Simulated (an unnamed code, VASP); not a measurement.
# Cross-check of SbAs between VASP and the unnamed code

Aim: how closely do two programs agree when they are given the same cell, functional and k mesh? The cell is taken from a series of runs on this material, whose earlier steps may have relaxed, scaled, displaced or heated it; both programs get it as it stands.

Calculated with the unnamed code; plane waves, with VASP 6.6.1 beside it; PBE with D3(BJ).

## 1. The starting structure

It takes space group R3m (No. 160, trigonal). The conventional cell has a = 4.059 Å, b = 4.059 Å, c = 10.513 Å, α = 90.00°, β = 90.00°, γ = 120.00°. Sb has 6 As at 2.74 to 3.14 Å nearest. Nearest to As lie 6 Sb at 2.74 to 3.14 Å. Farther neighbours are not listed.

Coordinates:

```xyz
2
Lattice="2.0296 1.1718 3.5044 -2.0296 1.1718 3.5044 0.0000 -2.3435 3.5044" Properties=species:S:1:pos:R:3 pbc="T T T"
Sb    0.0000    0.0000    2.4604
As    0.0000    0.0000    8.0529
```

## 2. VASP: relaxation of cell and atoms, PBE with D3(BJ)

The relaxed volume is the usual yardstick between codes: in a stiff, nearly cubic crystal its relative difference is about their pressure difference at one cell divided by the bulk modulus.

Lines of VASP's logs that name or quote its potential files are left out.

INCAR reads:

```
SYSTEM = SbAs
PREC = Accurate
ENCUT = 500
EDIFF = 1E-07
NELM = 120
ISMEAR = 1
SIGMA = 0.15
LREAL = .FALSE.
ALGO = Normal
GGA = PE
IVDW = 12
NBANDS = 11
LORBIT = 11
LWAVE = .FALSE.
LCHARG = .FALSE.
ISIF = 3
IBRION = 2
NSW = 80
EDIFFG = -0.005
LASPH = .TRUE.
GGA_COMPAT = .FALSE.
NELMIN = 4
KPAR = 2
```

POSCAR reads:

```
SbAs
1.0
    2.0295640000      1.1717690000      3.5044340000
   -2.0295640000      1.1717690000      3.5044340000
    0.0000000000     -2.3435380000      3.5044340000
Sb As
1 1
Direct
    0.2340236207      0.2340236207      0.2340236207
    0.7659744769      0.7659744769      0.7659744769
```

KPOINTS reads:

```
Automatic mesh
0
Gamma
12 12 12
0 0 0
```

PAW data sets: Sb and As (PBE family, release 64).

The run is started by

```sh
mpirun -np 2 vasp_std
```

Numbers of over 12 decimals in the logs are rounded to 6 here.

Log:

```text
[banner, memory and clock lines left out]
running    2 mpi-ranks, on    1 nodes
 distrk:  each k-point on    1 cores,    2 groups
 distr:  one band on    1 cores,    1 groups

 POSCAR found type information on POSCAR SbAs
 POSCAR found :  2 types and       2 ions
 LDA part: xc-table for (Slater+PW92), standard interpolation
 POSCAR, INCAR and KPOINTS ok, starting setup
 FFT: planning ... GRIDC
 FFT: planning ... GRID_SOFT
 FFT: planning ... GRID
 WAVECAR not read
 entering main loop
       N       E                     dE             d eps       ncg     rms          rms(c)
DAV:   1     0.333496959032E+02    0.33350E+02   -0.38671E+03  4158   0.717E+02
DAV:   2    -0.687793152034E+01   -0.40228E+02   -0.38770E+02  5798   0.113E+02
DAV:   3    -0.884821002319E+01   -0.19703E+01   -0.19371E+01  5096   0.278E+01
DAV:   4    -0.886518828485E+01   -0.16978E-01   -0.16974E-01  4683   0.292E+00
DAV:   5    -0.886532560887E+01   -0.13732E-03   -0.13732E-03  4907   0.299E-01    0.316E+00
DAV:   6    -0.880247874552E+01    0.62847E-01   -0.25270E-01  4392   0.175E+00    0.193E+00
DAV:   7    -0.880175698911E+01    0.72176E-03   -0.32496E-02  4863   0.915E-01    0.699E-01
DAV:   8    -0.880167429185E+01    0.82697E-04   -0.37358E-03  4500   0.312E-01    0.923E-02
DAV:   9    -0.880175793134E+01   -0.83639E-04   -0.54228E-04  4734   0.135E-01    0.549E-02
DAV:  10    -0.880176571402E+01   -0.77827E-05   -0.32698E-05  4835   0.370E-02    0.249E-02
DAV:  11    -0.880176836785E+01   -0.26538E-05   -0.22200E-05  4569   0.224E-02    0.413E-03
DAV:  12    -0.880176854768E+01   -0.17983E-06   -0.14276E-06  4806   0.755E-03    0.287E-03
DAV:  13    -0.880176856274E+01   -0.15053E-07   -0.79461E-08  3430   0.183E-03
   1 F= -.97235517E+01 E0= -.97237304E+01  d E =-.972355E+01
[...]
2 F= -.97236337E+01 E0= -.97238114E+01  d E =-.820153E-04
[...]
3 F= -.97236408E+01 E0= -.97238186E+01  d E =-.890696E-04
[...]
4 F= -.97236981E+01 E0= -.97238775E+01  d E =-.573045E-04
[...]
5 F= -.97237399E+01 E0= -.97239225E+01  d E =-.991032E-04
 curvature:  -1.72 expect dE=-0.112E-04 dE for cont linesearch -0.156E-07
 trial: gam= 0.15940 g(F)=  0.220E-06 g(S)=  0.630E-05 ort =-0.914E-06 (trialstep = 0.131E+01)
 search vector abs. value=  0.857E-05
 bond charge predicted
       N       E                     dE             d eps       ncg     rms          rms(c)
DAV:   1    -0.880107142255E+01   -0.21106E-03   -0.27665E-04  4614   0.909E-02    0.811E-03
DAV:   2    -0.880107122607E+01    0.19647E-06   -0.11570E-05  4503   0.220E-02    0.492E-03
DAV:   3    -0.880107038098E+01    0.84509E-06   -0.14734E-06  4849   0.652E-03    0.890E-04
DAV:   4    -0.880107034870E+01    0.32283E-07   -0.12953E-07  2735   0.233E-03
   6 F= -.97237436E+01 E0= -.97239281E+01  d E =-.367535E-05
 trial-energy change:   -0.000004  1 .order   -0.000005   -0.000008   -0.000001
 step:   1.4328(harm=  1.4328)  dis= 0.00017  next Energy=    -9.723744 (dE=-0.457E-05)
 reached required accuracy - stopping structural energy minimisation
```

Parts of OUTCAR (step 2):

```text
ion  position               nearest neighbor table
   1  0.234  0.234  0.234-   2 2.74   2 2.74   2 2.74   2 3.14   2 3.14   2 3.14
   2  0.766  0.766  0.766-   1 2.74   1 2.74   1 2.74   1 3.14   1 3.14   1 3.14

  LATTYP: Found a trigonal (rhomboedric) cell.
 ALAT       =     4.2158309121
 COS(alpha) =     0.5364793045

 Subroutine GETGRP returns: Found  6 space group operations
 (whereof  6 operations were pure point group operations)

The static configuration has the point symmetry C_3v.

 Found    189 irreducible k-points:

   k-points           NKPTS =    189   k-points in BZ     NKDIM =    189   number of bands    NBANDS=     11

   dimension x,y,z NGX =    32 NGY =   32 NGZ =   32
   dimension x,y,z NGXF=    64 NGYF=   64 NGZF=   64

   ENCUT  =  500.0 eV  36.75 Ry    6.06 a.u.   7.69  7.69  7.69*2*pi/ulx,y,z

   NELECT =      10.0000    total number of electrons

 k-points in reciprocal lattice and weights: Automatic mesh
   0.00000000  0.00000000  0.00000000       0.001
   0.08333333  0.00000000  0.00000000       0.003
   0.16666667  0.00000000  0.00000000       0.003
   0.25000000  0.00000000  0.00000000       0.003
   0.33333333  0.00000000 -0.00000000       0.003
   0.41666667  0.00000000  0.00000000       0.003
   0.50000000  0.00000000  0.00000000       0.002
   0.08333333  0.08333333  0.00000000       0.003
   0.16666667  0.08333333  0.00000000       0.007
[...]
-0.41666667  0.50000000  0.41666667       0.003
   0.50000000  0.50000000  0.50000000       0.001

 Edisp (eV)   -0.92288

 average (electrostatic) potential at core
       1 -86.4588       2 -48.2713

 E-fermi :   6.8336

 k-point     1 :       0.0000    0.0000    0.0000
  band No.  band energies     occupation
      1      -7.0410      2.00000
      2       1.7185      2.00000
      3       4.7024      2.00000
      4       4.8913      2.00000
      5       4.8913      2.00000
      6       9.3599     -0.00000
      7      10.0263      0.00000
      8      10.0263      0.00000
      9      12.4604      0.00000
     10      12.4604      0.00000
    ...

 k-point     2 :       0.0833    0.0000    0.0000
  band No.  band energies     occupation
      1      -6.9580      2.00000
      2       1.3345      2.00000
      3       4.7261      2.00000
      4       4.8740      2.00000
      5       5.0577      2.00000
      6       9.2867     -0.00000
      7       9.7837     -0.00000
      8       9.7958     -0.00000
      9      12.1225      0.00000
     10      12.4727      0.00000
    ...

 k-point     3 :       0.1667    0.0000    0.0000
  band No.  band energies     occupation
      1      -6.7106      2.00000
      2       0.4379      2.00000
      3       4.7308      2.00000
      4       4.8346      2.00000
      5       5.4121      2.00000
      6       8.9407     -0.00000
      7       9.1973     -0.00000
      8       9.2124     -0.00000
      9      11.9354      0.00000
     10      12.5457      0.00000
    ...

 Edisp (eV)   -0.92267

  Total      -0.00187    -0.00187    -0.00736    -0.00000     0.00000     0.00000
  in kB      -0.05985    -0.05985    -0.23617    -0.00000     0.00000     0.00000
  external pressure =       -0.12 kB  Pullay stress =        0.00 kB

  energy-cutoff  :      500.00
  volume of cell :       49.96
      direct lattice vectors                 reciprocal lattice vectors
     2.031085296  1.172647320  3.495859307     0.246173807  0.142128553  0.095350901
    -2.031085296  1.172647320  3.495859307    -0.246173807  0.142128553  0.095350901
     0.000000000 -2.345294640  3.495859307     0.000000000 -0.284257106  0.095350901

 POSITION                                       TOTAL-FORCE (eV/Angst)
 -----------------------------------------------------------------------------------
      0.00000      0.00000      2.45922        -0.000000      0.000000     -0.003031
      0.00000      0.00000      8.02833         0.000000     -0.000000      0.003031
 -----------------------------------------------------------------------------------
    total drift:                                0.000000     -0.000002      0.000177

  FREE ENERGIE OF THE ION-ELECTRON SYSTEM (eV)
  ---------------------------------------------------
  free  energy   TOTEN  =        -9.7237435827 eV

  energy  without entropy=       -9.7242971578  energy(sigma->0) =       -9.72392811

 reached required accuracy - stopping structural energy minimisation

 total charge
# of ion       s       p       d       tot
------------------------------------------
    1        1.230   1.096   0.047   2.372
    2        1.289   1.389   0.038   2.717
--------------------------------------------------
tot          2.519   2.485   0.085   5.089

[... 3 further parts left out ...]
```

The run keeps the 6 symmetry operations of its start, so it cannot find a distortion of lower symmetry.

## 3. The unnamed code: relaxation of cell and atoms, PBE with D3(BJ)

The unnamed code runs on its default PAW (the set named soft_2) files.

The same cell, functional, mesh and smearing now go to the unnamed code, which takes its cutoff from its data sets.

input.yaml reads:

```yaml
crystal:
  lattice:
    - [2.0295638508, 1.1717692356, 3.504434239]
    - [-2.0295638508, 1.1717692356, 3.504434239]
    - [0.0, -2.3435384712, 3.504434239]
  atoms:
    - { symbol: Sb, position: [0.2340236095, 0.2340236095, 0.2340236095] }
    - { symbol: As, position: [0.7659743905, 0.7659743905, 0.7659743905] }
kpoints:
  mp_grid: { grid: [12, 12, 12] }
hamiltonian:
  xc: pbe
  dispersion: d3bj
scf:
  occupations: { method: methfessel_paxton, width: 0.15 }
output:
  forces: true
  stress: true
  eigenvalues: true
relax:
  adjacent_minimum: "off"
  f_tol: 0.001
  max_steps: 60
  cell: { stress_tol: 0.01 }
```

The run is started by

```sh
dft run input.yaml --threads 8 --pin off --max-ram 14336MiB --backend cpu --events-out ev --progress --plain --runs-dir out
```

Log:

```text
Engine: dft, aarch64-unknown-linux-gnu
Pseudopotentials: kind: paw
Pseudopotential: Sb, paw, valence charge 15, recommended cutoff 420 eV (normal), Sb.paw
Pseudopotential: As, paw, valence charge 15, recommended cutoff 420 eV (normal), As.paw
Functional definition: PBE
  parameter kappa = 0.804
  parameter beta = 0.066725
  exchange = pbe_x(kappa = kappa, mu = beta*pi^2/3)
  correlation = pbe_c(beta = beta)
Crystal: 2 atoms, lattice volume = 50.005 Å³
Basis set: ecut = 420 eV, 965 PW (Γ), exchange–correlation on 60×60×60 points (8 copies of the dense FFT grid, shifted against one another)
Bands: 19, of which v1, the nominal top of the filled ones, is band 15 counted from 1 (14 counted from 0)
Symmetry: 6 space group operations
Space group: R3m (ITA 160), of the structure as read, at distance tolerance 3.7e-5 Å
k-points: 189 of 1728 (time reversal used)
Non-local potential: Sb, projectors of the file, l = 0: 2, l = 1: 2, l = 2: 2, l = 3: 2
Non-local potential: As, projectors of the file, l = 0: 2, l = 1: 2, l = 2: 3, l = 3: 1
PAW form: soft (Blöchl's): semilocal exchange-correlation on the pseudo side does not see the compensation charge
PAW one-centre angular grid: Sb, 590 points (default); XC on 64 Gauss nodes
PAW one-centre angular grid: As, 590 points (default); XC on 64 Gauss nodes
Initial density: superposition of atomic densities (neutral atoms: chi_scale 0, normalization atom), corrected by the library's trained network
Initial wavefunctions: pseudopotential atomic-orbital guess
Functional: x = pbe(κ = 0.804, μ = 0.219515), c = pbe(β = 0.066725)
SCF iter   1: F=—  HF=-11341.536418 eV  |F-HF|=—  |Δ(HF+E_count)|=         —  Δρ=2.44e-3  dr2=4.40e-3  ethr=1.77e-3  ⟨swp⟩=5.3  Hψ=17257  notcnv=0
preconditioner: auto → none  [insulator: Δε(μ)=0.165 eV  Ē_g=9.452 eV  σ=0.150 eV  W_gap=0.76  n_scr=14 (ndim 8)  ℏωp=16.6 eV  f_vac=0.002  D(μ)=0.13/eV (n_scr^D=0)  ε∞_Penn≈4.1]
SCF iter   2: F=—  HF=-11341.534814 eV  |F-HF|=—  |Δ(HF+E_count)|=   1.60e-3  S|Δr|=    0.00e0  Δρ=1.03e-3  dr2=6.43e-4  ethr=1.47e-5  ⟨swp⟩=2.0  Hψ=6674  notcnv=0
SCF iter   3: F=—  HF=-11341.534766 eV  |F-HF|=—  |Δ(HF+E_count)|=   4.86e-5  S|Δr|=    0.00e0  Δρ=4.25e-4  dr2=1.25e-4  ethr=2.14e-6  ⟨swp⟩=2.2  Hψ=5466  notcnv=0
SCF iter   4: F=—  HF=-11341.534765 eV  |F-HF|=—  |Δ(HF+E_count)|=   4.64e-7  S|Δr|=    0.00e0  Δρ=8.13e-5  dr2=2.94e-6  ethr=4.18e-7  ⟨swp⟩=2.0  Hψ=4182  notcnv=0
SCF iter   5: F=—  HF=-11341.534766 eV  |F-HF|=—  |Δ(HF+E_count)|=   1.04e-6  S|Δr|=    0.00e0  Δρ=2.57e-5  dr2=1.48e-7  ethr=9.80e-9  ⟨swp⟩=2.0  Hψ=5499  notcnv=0
SCF iter   6: F=-11341.534767 eV  HF=-11341.534767 eV  |F-HF|=2.39e-8  |Δ(HF+E_count)|=   3.45e-7  S|Δr|=    0.00e0  Δρ=7.27e-6  dr2=1.37e-8  ethr=3.33e-10  ⟨swp⟩=6.0  Hψ=15452  notcnv=0
SCF 1 converged in 6 iterations: F = -11341.534767 eV  dr2 = 1.37e-8
  greatest PAW one-centre occupation: 0.999 electrons in one spin orbital (limit 2), on the As atom at site 1 (counted from 0), in its partial waves of l = 2
relax step   1: F+E_penalty+E_count = -11341.53476665 eV  Δ(F+E_penalty+E_count) = +0.000e0 eV  max|allowed force component| = 5.514e-4 eV/Å  Δτ_max = 0.0000 Å  P = +0.011 GPa  Ω = 50.005 Å³  (6 SCF iters, dr2 threshold 1.00e-7 eV, accepted)
[...]
relax step   2: F+E_penalty+E_count = -11341.53476449 eV  Δ(F+E_penalty+E_count) = +2.166e-6 eV  max|allowed force component| = 2.242e-3 eV/Å  Δτ_max = 0.0003 Å  P = -0.013 GPa  Ω = 50.025 Å³  energy of the carried Pulay correction = -3.805e-6 eV  (4 SCF iters, dr2 threshold 1.49e-9 eV, accepted)
[...]
relax step   3: F+E_penalty+E_count = -11341.53476893 eV  Δ(F+E_penalty+E_count) = -4.447e-6 eV  max|allowed force component| = 6.263e-4 eV/Å  Δτ_max = 0.0003 Å  P = +0.000 GPa  Ω = 50.010 Å³  energy of the carried Pulay correction = -8.660e-7 eV  (4 SCF iters, dr2 threshold 7.38e-10 eV, accepted)
[...]
relax step   4: F+E_penalty+E_count = -11341.53476943 eV  Δ(F+E_penalty+E_count) = -4.928e-7 eV  max|allowed force component| = 6.275e-4 eV/Å  Δτ_max = 0.0000 Å  P = +0.000 GPa  Ω = 50.010 Å³  stress off target by 1.36e-3 GPa  SCF on the basis re-selected at this cell (its energy is not comparable with the rows above)  (5 SCF iters)
basis re-selected at this cell: Δ(F+E_penalty+E_count) = -4.928e-7 eV, ΔP = -0.000 GPa vs the last step (what re-selecting the basis moved, of the pressure what is left beyond the Pulay correction that the steps carried, after the strain that the cell walked since its last selection, with what the two solves' SCF thresholds leave and, on support functions, any second-order correction that the steps lacked; it is no m [...]
SCF converged after 5 iterations
Stability not checked: this state was not tested for a lower state beside it, because cold or Methfessel-Paxton smearing, or corrected tetrahedra, fill the levels in a way that the test cannot read (fill_not_monotonic; see scf.lower_state_search)
Free energy (F): -11341.534769 eV
Harris-Foulkes:  -11341.534769 eV  (|F-HF|=3.64e-12)
Internal energy: -11341.535266 eV  (E = F + TS)
E sigma→0 (E₀):  -11341.534893 eV
Entropy (-TS):   0.000496 eV (0.248 meV/atom)
Fermi energy:    10.801413 eV
--- Per-component energies (eV) ---
  E_band       = -389.028985
  E_kinetic    = 309.949320
  E_local      = -3220.410736  (includes V_loc(G=0)·N_el)
  E_nonlocal   = -308.685334
  E_hartree    = 1633.511955
  E_xc         = -218.048999
  E_vxc        = -175.965843  (∫ρ·V_xc dr)
  E_paw        = -6409.692324  (= ΣΔE_a)
  E_vpaw       = -260.940312  (= ΣTr[D̂ρ^β])
  E_aug_tail   = 0.000006  (compensation charges beyond the density's cutoff)
  E_ewald      = -3127.237218
  E_disp       = -0.921935  (pairwise vdW)
  E_smearing   = 0.000496  (= −TS)
  E_closure    = 0.000000  (closes the sum)
  Σ components = -11341.534769   (vs F -11341.534769, Δ=0.00e0)
--- Forces (eV/Å), atoms counted from 1 ---
  atom   1  Sb     0.00000000     0.00000000     0.00062749
  atom   2  As     0.00000000    -0.00000000    -0.00062750
  max |Σ_I F_I| component: 1.08e-8 eV/Å
--- Stress (GPa, compression-positive) ---
        0.000972      -0.000000      -0.000000
       -0.000000       0.000972       0.000000
       -0.000000       0.000000      -0.001358
  P = ⅓ Tr σ = 0.0002 GPa (0.002 kbar)
--- Band table (eV; the first three rows and the last of 189) ---
  k-point 0: bands = [... 11 lower, 5.6600, 8.6615, 8.8565, 8.8565, 13.2955, 13.9784, 13.9784, 16.5066]
  k-point 1: bands = [... 11 lower, 5.2811, 8.6855, 8.8378, 9.0151, 13.2317, 13.7357, 13.7541, 16.1448]
  k-point 2: bands = [... 11 lower, 4.3926, 8.6867, 8.7946, 9.3607, 12.8990, 13.1559, 13.1824, 15.9379]
  k-point 188: bands = [... 11 lower, 1.1469, 9.3170, 9.3170, 10.2163, 11.0544, 11.0544, 12.0647, 18.6582]
--- Relaxed structure (3 steps of the walk, 3 accepted, 1 SCFs on fresh bases) ---
  F+E_penalty+E_count = -11341.53476943 eV   max|allowed force component| = 6.275e-4 eV/Å   (the final SCF, on the basis selected at the relaxed cell)
  cell:  # Å, volume = 50.0100 Å³
    - [2.030082, 1.172068, 3.502990]
    - [-2.030082, 1.172068, 3.502990]
    - [0, -2.344137, 3.502990]
  atoms:
    - { symbol: Sb, position: [0.234020, 0.234020, 0.234020] }
    - { symbol: As, position: [0.765978, 0.765978, 0.765978] }
```

The job ended after 11 s (8 threads of Arm Neoverse V1, shared host; peak memory 0.59 GiB).

Reading the cycles: dr2 is the Hartree energy of the density residual (eV), the measure of convergence; HF is the Harris–Foulkes estimate of the energy, which meets the free energy F at convergence.

## 4. Comparison

Known differences besides the potentials themselves: the data sets hold 30 valence electrons in the unnamed code (on its default PAW (the set named soft_2) files) and 10 in VASP; the cutoff is 420 eV in the unnamed code and 500 eV in VASP; the unnamed code adds a Pulay correction to the stress that steers its cell, VASP none. Total energies have different zeros and are not compared.

Compared:

```tsv
quantity	unnamed code	VASP	difference
volume (Å³)	50.01	49.96	+0.11 %
edge a after relaxation, in the typed setting (Å)	4.215	4.210	+0.13 %
```

(Part 1 of 2 ends here.)

[Lines on the potential files, build, host, timing and source positions are cut from VASP's logs without a mark.]

[Logs are printed without paths, hosts, clocks, repeated set-up lines and the standing remarks that a program may print on its own settings, such as how far it seeks lower states.]

[Hosts, paths, dates, database ids (printed as entryN), source tags and the programs' standing remarks are cut or masked in the printed files.]

[VASP runs that did not converge can be left out without a line of their own.]
